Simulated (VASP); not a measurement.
# KMgH3 (P4/mmm) in VASP: notebook

The runs below take KMgH3 through single point, with r2SCAN.

All numbers are computed with VASP 6.6.1; they aren't measurements. Logs are shortened: lines on timing, memory, paths and dates and some standing lists are left out, and cuts for length are marked.

### Step 1. The cell of the first run

The structure is tetragonal, space group P4/mmm (No. 123). Conventional cell: a = 3.864 Å, b = 3.864 Å, c = 4.186 Å, α = 90.00°, β = 90.00°, γ = 90.00°. Within 3.6 Å of K (site symmetry 4/mmm) lie 12 H at 2.73 to 2.85 Å and 8 Mg at 3.44 Å. Within 2.6 Å of Mg (site symmetry 4/mmm) lie 6 H at 1.93 to 2.09 Å. Within 2.6 Å of H (site symmetry mmm) lie 2 Mg at 1.93 Å. H (site symmetry 4/mmm) has 2 Mg at 2.09 Å and 4 K at 2.73 Å and 8 H at 2.85 Å within 2.9 Å.

### Step 2. Single point, r2SCAN (strain -0.040 along x and y, +0.040 along z)

Contents of POSCAR:

```
KMgH3
1.0
    3.8640000000      0.0000000000      0.0000000000
    0.0000000000      3.8640000000      0.0000000000
    0.0000000000      0.0000000000      4.1860000000
K Mg H
1 1 3
Direct
    0.0000000000      0.0000000000      0.0000000000
    0.5000000000      0.5000000000      0.5000000000
    0.0000000000      0.5000000000      0.5000000000
    0.5000000000      0.0000000000      0.5000000000
    0.5000000000      0.5000000000      0.0000000000
```

Contents of INCAR.step1:

```
SYSTEM = KMgH3
ALGO = Normal
EDIFF = 1E-4
ENCUT = 520
GGA = PE
ISMEAR = 0
LASPH = .True.
LCHARG = .False.
LREAL = .False.
LWAVE = .True.
NBANDS = 15
NELM = 100
PREC = Accurate
SIGMA = 0.05
```

Contents of INCAR.step2:

```
SYSTEM = KMgH3
ALGO = Normal
EDIFF = 1E-6
ENCUT = 520
ISIF = 2
ISMEAR = 0
ISTART = 1
LASPH = .True.
LCHARG = .False.
LMIXTAU = .True.
LREAL = .False.
LWAVE = .False.
METAGGA = R2SCAN
NBANDS = 15
NELM = 100
PREC = Accurate
SIGMA = 0.05
```

Contents of KPOINTS:

```
k-points
0
Gamma
  6 6 6
  0 0 0
```

Potentials or basis: VASP PAW PBE potentials, release 64 (K_sv, Mg, H).

Run with:

```console
$ cat potpaw_PBE.64/K_sv/POTCAR potpaw_PBE.64/Mg/POTCAR potpaw_PBE.64/H/POTCAR > POTCAR
$ cp INCAR.step1 INCAR
$ mpirun -np 1 vasp_std > vasp.out
$ cp INCAR.step2 INCAR
$ mpirun -np 1 vasp_std > vasp.out
```

OUTCAR:

```text
SYSTEM = KMgH3
   EDIFF = 1E-6
   ENCUT = 520
   ISIF = 2
   ISMEAR = 0
   ISTART = 1
   LASPH = .True.
   LREAL = .False.
   METAGGA = R2SCAN
   NELM = 100
   PREC = Accurate

 ion  position               nearest neighbor table
   1  0.000  0.000  0.000-   2 3.44   2 3.44   2 3.44   2 3.44   2 3.44   2 3.44   2 3.44   2 3.44

   2  0.500  0.500  0.500-   3 1.93   4 1.93   4 1.93   3 1.93   5 2.09   5 2.09   1 3.44   1 3.44
                             1 3.44   1 3.44   1 3.44   1 3.44   1 3.44   1 3.44
   3  0.000  0.500  0.500-   2 1.93   2 1.93
   4  0.500  0.000  0.500-   2 1.93   2 1.93
   5  0.500  0.500  0.000-   2 2.09   2 2.09

  LATTYP: Found a simple tetragonal cell.
 ALAT       =     3.8640000000
 C/A-ratio  =     1.0833333333

  Lattice vectors:

 A1 = (   3.8640000000,   0.0000000000,   0.0000000000)
 A2 = (   0.0000000000,   3.8640000000,   0.0000000000)
 A3 = (   0.0000000000,   0.0000000000,   4.1860000000)

Analysis of symmetry for initial positions (statically):
=====================================================================
 Subroutine PRICEL returns:
 Original cell was already a primitive cell.

 Routine SETGRP: Setting up the symmetry group for a
 simple tetragonal supercell.

 Subroutine GETGRP returns: Found 16 space group operations
 (whereof 16 operations were pure point group operations)
 out of a pool of 16 trial point group operations.

The static configuration has the point symmetry D_4h.

Analysis of symmetry for dynamics (positions and initial velocities):
=====================================================================
 Subroutine PRICEL returns:
 Original cell was already a primitive cell.

 Routine SETGRP: Setting up the symmetry group for a
 simple tetragonal supercell.

 Subroutine GETGRP returns: Found 16 space group operations
 (whereof 16 operations were pure point group operations)
 out of a pool of 16 trial point group operations.

The dynamic configuration has the point symmetry D_4h.

 Subroutine INISYM returns: Found 16 space group operations
 (whereof 16 operations are pure point group operations),
 and found     1 'primitive' translations

----------------------------------------------------------------------------------------

                                     Primitive cell

  volume of cell :      62.4991

  direct lattice vectors                    reciprocal lattice vectors
     3.864000000  0.000000000  0.000000000     0.258799172  0.000000000  0.000000000
     0.000000000  3.864000000  0.000000000     0.000000000  0.258799172  0.000000000
     0.000000000  0.000000000  4.186000000     0.000000000  0.000000000  0.238891543

  length of vectors
     3.864000000  3.864000000  4.186000000     0.258799172  0.258799172  0.238891543

  position of ions in fractional coordinates (direct lattice)
     0.000000000  0.000000000  0.000000000
     0.500000000  0.500000000  0.500000000
     0.000000000  0.500000000  0.500000000
     0.500000000  0.000000000  0.500000000
     0.500000000  0.500000000  0.000000000

  ion indices of the primitive-cell ions
   primitive index   ion index
                 1           1
                 2           2
                 3           3
                 4           4
                 5           5

----------------------------------------------------------------------------------------

 KPOINTS: k-points

Automatic generation of k-mesh.
 Grid dimensions read from file:
 generate k-points for:    6    6    6

 Generating k-lattice:

  Cartesian coordinates                     Fractional coordinates (reciprocal lattice)
     0.043133195  0.000000000  0.000000000     0.166666667  0.000000000  0.000000000
     0.000000000  0.043133195  0.000000000     0.000000000  0.166666667  0.000000000
     0.000000000  0.000000000  0.039815257     0.000000000  0.000000000  0.166666667

  Length of vectors
     0.043133195  0.043133195  0.039815257

  Shift w.r.t. Gamma in fractional coordinates (k-lattice)
     0.000000000  0.000000000  0.000000000

 Subroutine IBZKPT returns following result:
 ===========================================

 Found     40 irreducible k-points:

 Following reciprocal coordinates:
            Coordinates               Weight
  0.000000  0.000000  0.000000      1.000000
  0.166667  0.000000  0.000000      4.000000
  0.333333  0.000000  0.000000      4.000000
  0.500000  0.000000  0.000000      2.000000
  0.166667  0.166667  0.000000      4.000000
  0.333333  0.166667  0.000000      8.000000
[... 16 lines left out ...]
  0.333333  0.000000  0.333333      8.000000
  0.500000  0.000000  0.333333      4.000000
 [... further k-points ...]
   k-points           NKPTS =     40   k-points in BZ     NKDIM =     40   number of bands    NBANDS=     15
   number of dos      NEDOS =    301   number of ions     NIONS =      5
   total plane-waves  NPLWV =  28800
   dimension x,y,z NGX =    30 NGY =   30 NGZ =   32
   dimension x,y,z NGXF=    60 NGYF=   60 NGZF=   64
   ions per type =               1   1   3
   NGX,Y,Z   is equivalent  to a cutoff of  12.91, 12.91, 12.71 a.u.
   NGXF,Y,Z  is equivalent  to a cutoff of  25.81, 25.81, 25.42 a.u.
 SYSTEM =  KMgH3
   PREC   = accura    normal or accurate (medium, high low for compatibility)
   ISTART =      1    job   : 0-new  1-cont  2-samecut
   ICHARG =      0    charge: 1-file 2-atom 10-const
   ISPIN  =      1    spin polarized calculation?
   LNONCOLLINEAR =      F non collinear calculations
   LSORBIT =      F    spin-orbit coupling
   LASPH  =      T    aspherical Exc in radial PAW
   ENCUT  =  520.0 eV  38.22 Ry    6.18 a.u.   7.18  7.18  7.78*2*pi/ulx,y,z
   NELM   =    100;   NELMIN=  2; NELMDL=  0     # of ELM steps
   EDIFF  = 0.1E-05   stopping-criterion for ELM
   LREAL  =      F    real-space projection
   EDIFFG = 0.1E-04   stopping-criterion for IOM
   NSW    =      0    number of steps for IOM
   IBRION =     -1    ionic relax: 0-MD 1-quasi-New 2-CG
   NFREE  =      0    steps in history (QN), initial steepest desc. (CG)
   ISIF   =      2    stress and relaxation
   ISYM   =      2    0-nonsym 1-usesym 2-fastsym
   POTIM  = 0.5000    time-step for ionic-motion
   TEBEG  =    0.0;   TEEND  =   0.0 temperature during run
   PSTRESS=    0.0 pullay stress
   NELECT =      14.0000    total number of electrons
   NUPDOWN=      -1.0000    fix difference up-down
   EMIN   =  10.00;   EMAX   =-10.00  energy-range for DOS
   EFERMI =   0.00;   METHOD = LEGACY
   ISMEAR =     0;   SIGMA  =   0.05  broadening in eV -4-tet -1-fermi 0-gaus
   EFERMI_NEDOS =   21; number of points for ismear=-14 and -15
   IALGO  =     38    algorithm
   IMIX   =      4    mixing-type and parameters
     AMIX     =   0.40;   BMIX     =  1.00
     AMIX_MAG =   1.60;   BMIX_MAG =  1.00
  volume/ion in A,a.u.               =      12.50        84.35
  Fermi-wavevector in a.u.,A,eV,Ry     =   0.994244  1.878849 13.449649  0.988521
  Thomas-Fermi vector in A             =   2.126182
   LORBIT       =      0    0 simple, 1 ext, 2 COOP (PROOUT), +10 PAW based schemes
   METAGGA = R2SCAN    functional components
   LHFCALC =     F    Hartree Fock is set to
   AEXX    =    0.0000 exact exchange contribution
   IVDW    =     0    specifies the selected vdW correction
   LEPSILON=     F    determine dielectric tensor
   LRPA    =     F    only Hartree local field effects (RPA)
 non-spin polarized calculation
 Gauss-broadening in eV      SIGMA  =   0.05
  energy-cutoff  :      520.00
  volume of cell :       62.50
 maximum number of plane-waves:      1704
 NGX is ok and might be reduce to    30
   NGX = 15   NGY = 15   NGZ = 15

 number of electron      14.0000003 magnetization

 Free energy of the ion-electron system (eV)
  ---------------------------------------------------
  ext. energy  EPLUGINS =         0.00000000
  ---------------------------------------------------
  free energy    TOTEN  =       -22.27953973 eV

  energy without entropy =      -22.27953973  energy(sigma->0) =      -22.27953973

 E-fermi :  -0.0520     XC(G=0):  -8.8641

 val. band max:       -0.3542837152   @ k =   0.0000   0.0000   0.5000
 cond. band min:       2.8712314037   @ k =   0.5000   0.5000   0.5000
 fundamental gap:      3.2255151188
 Fermi energy:        -0.0520439739

 k-point     1 :       0.0000    0.0000    0.0000
  band No.  band energies     occupation
      1     -30.4688      2.00000
      2     -13.1972      2.00000
      3     -13.1284      2.00000
      4     -13.1284      2.00000
      5      -6.0115      2.00000
      6      -1.0377      2.00000
      7      -0.6912      2.00000
      8       5.4598      0.00000
      9       6.6846      0.00000
     10       6.6846      0.00000
     11       8.0871      0.00000
     12       9.0672      0.00000
     13       9.4562      0.00000
     14       9.4562      0.00000
     15       9.9927      0.00000

 k-point     2 :       0.1667    0.0000    0.0000
  band No.  band energies     occupation
      1     -30.4641      2.00000
      2     -13.2128      2.00000
      3     -13.1895      2.00000
      4     -13.1216      2.00000
      5      -5.7189      2.00000
      6      -1.2129      2.00000
      7      -0.8145      2.00000
      8       5.3735      0.00000
      9       6.5803      0.00000
     10       6.7503      0.00000
     11       7.8127      0.00000
     12       8.8327      0.00000
     13       9.3166      0.00000
     14       9.5828      0.00000
     15       9.9014      0.00000
[... 365 lines left out ...]
      3     -13.2971      2.00000
      4     -13.0984      2.00000
      5      -4.2868      2.00000
      6      -2.0434      2.00000
      7      -1.7404      2.00000
      8       4.9532      0.00000
      9       6.0778      0.00000
     10       6.7989      0.00000
     11       7.9434      0.00000
     12       9.2355      0.00000
     13       9.3972      0.00000
     14      10.2081      0.00000
     15      10.6778      0.00000

 k-point    24 :       0.5000    0.0000    0.3333
  band No.  band energies     occupation
      1     -30.4448      2.00000
      2     -13.4128      2.00000
      3     -13.2821      2.00000
      4     -13.0916      2.00000
      5      -3.6817      2.00000
      6      -2.7226      2.00000
      7      -1.6453      2.00000
      8       4.4278      0.00000
      9       6.4430      0.00000
     10       6.9372      0.00000
     11       7.9639      0.00000
     12       8.5623      0.00000
     13       9.7683      0.00000
     14       9.8150      0.00000
     15      11.1670      0.00000

 [... further k-points ...]
[... 5 lines left out ...]
  --------------------------------------------------------------------------------------
  -------------------------------------------------------------------------------------
  Total        0.8644656      0.8644656     -0.8247541      0.0000000      0.0000000      0.0000000
  in kB       22.1607695     22.1607695    -21.1427556      0.0000000      0.0000000      0.0000000
  external PRESSURE =       7.7262611 kB  Pullay stress =       0.0000000 kB

 VOLUME and BASIS-vectors are now :
 -----------------------------------------------------------------------------
  energy-cutoff  :      520.00
  volume of cell :       62.50
      direct lattice vectors                 reciprocal lattice vectors
     3.864000000  0.000000000  0.000000000     0.258799172  0.000000000  0.000000000
     0.000000000  3.864000000  0.000000000     0.000000000  0.258799172  0.000000000
     0.000000000  0.000000000  4.186000000     0.000000000  0.000000000  0.238891543

 POSITION                                       TOTAL-FORCE (eV/Angst)
 -----------------------------------------------------------------------------------
      0.00000      0.00000      0.00000         0.000000      0.000000      0.000000
      1.93200      1.93200      2.09300         0.000000      0.000000      0.000000
      0.00000      1.93200      2.09300         0.000000      0.000000      0.000000
      1.93200      0.00000      2.09300         0.000000      0.000000      0.000000
      1.93200      1.93200      0.00000         0.000000      0.000000      0.000000
 -----------------------------------------------------------------------------------
    total drift:                                0.000000     -0.000000     -0.000000

  FREE ENERGIE OF THE ION-ELECTRON SYSTEM (eV)
  ---------------------------------------------------
  free  energy   TOTEN  =       -22.2795397264 eV

  energy  without entropy=      -22.2795397264  energy(sigma->0) =      -22.27953973
```

Run time: 98 s. Hardware: 1 thread of Intel Xeon Platinum 8488C (Sapphire Rapids), shared host; peak memory 0.2 GiB.

What came out:

```
Free energy            : -22.2795 eV
Pressure               : 0.8 GPa
Band gap on the k mesh : 3.23 eV (least direct gap 5.24 eV)
```

Caveat: the cell differs from its parent crystal (strain -0.040 along x and y, +0.040 along z); the PAW data sets were made with another functional, which shifts forces and pressure a little. A k mesh can miss the band edges.

(Continued in part 2 of 2.)
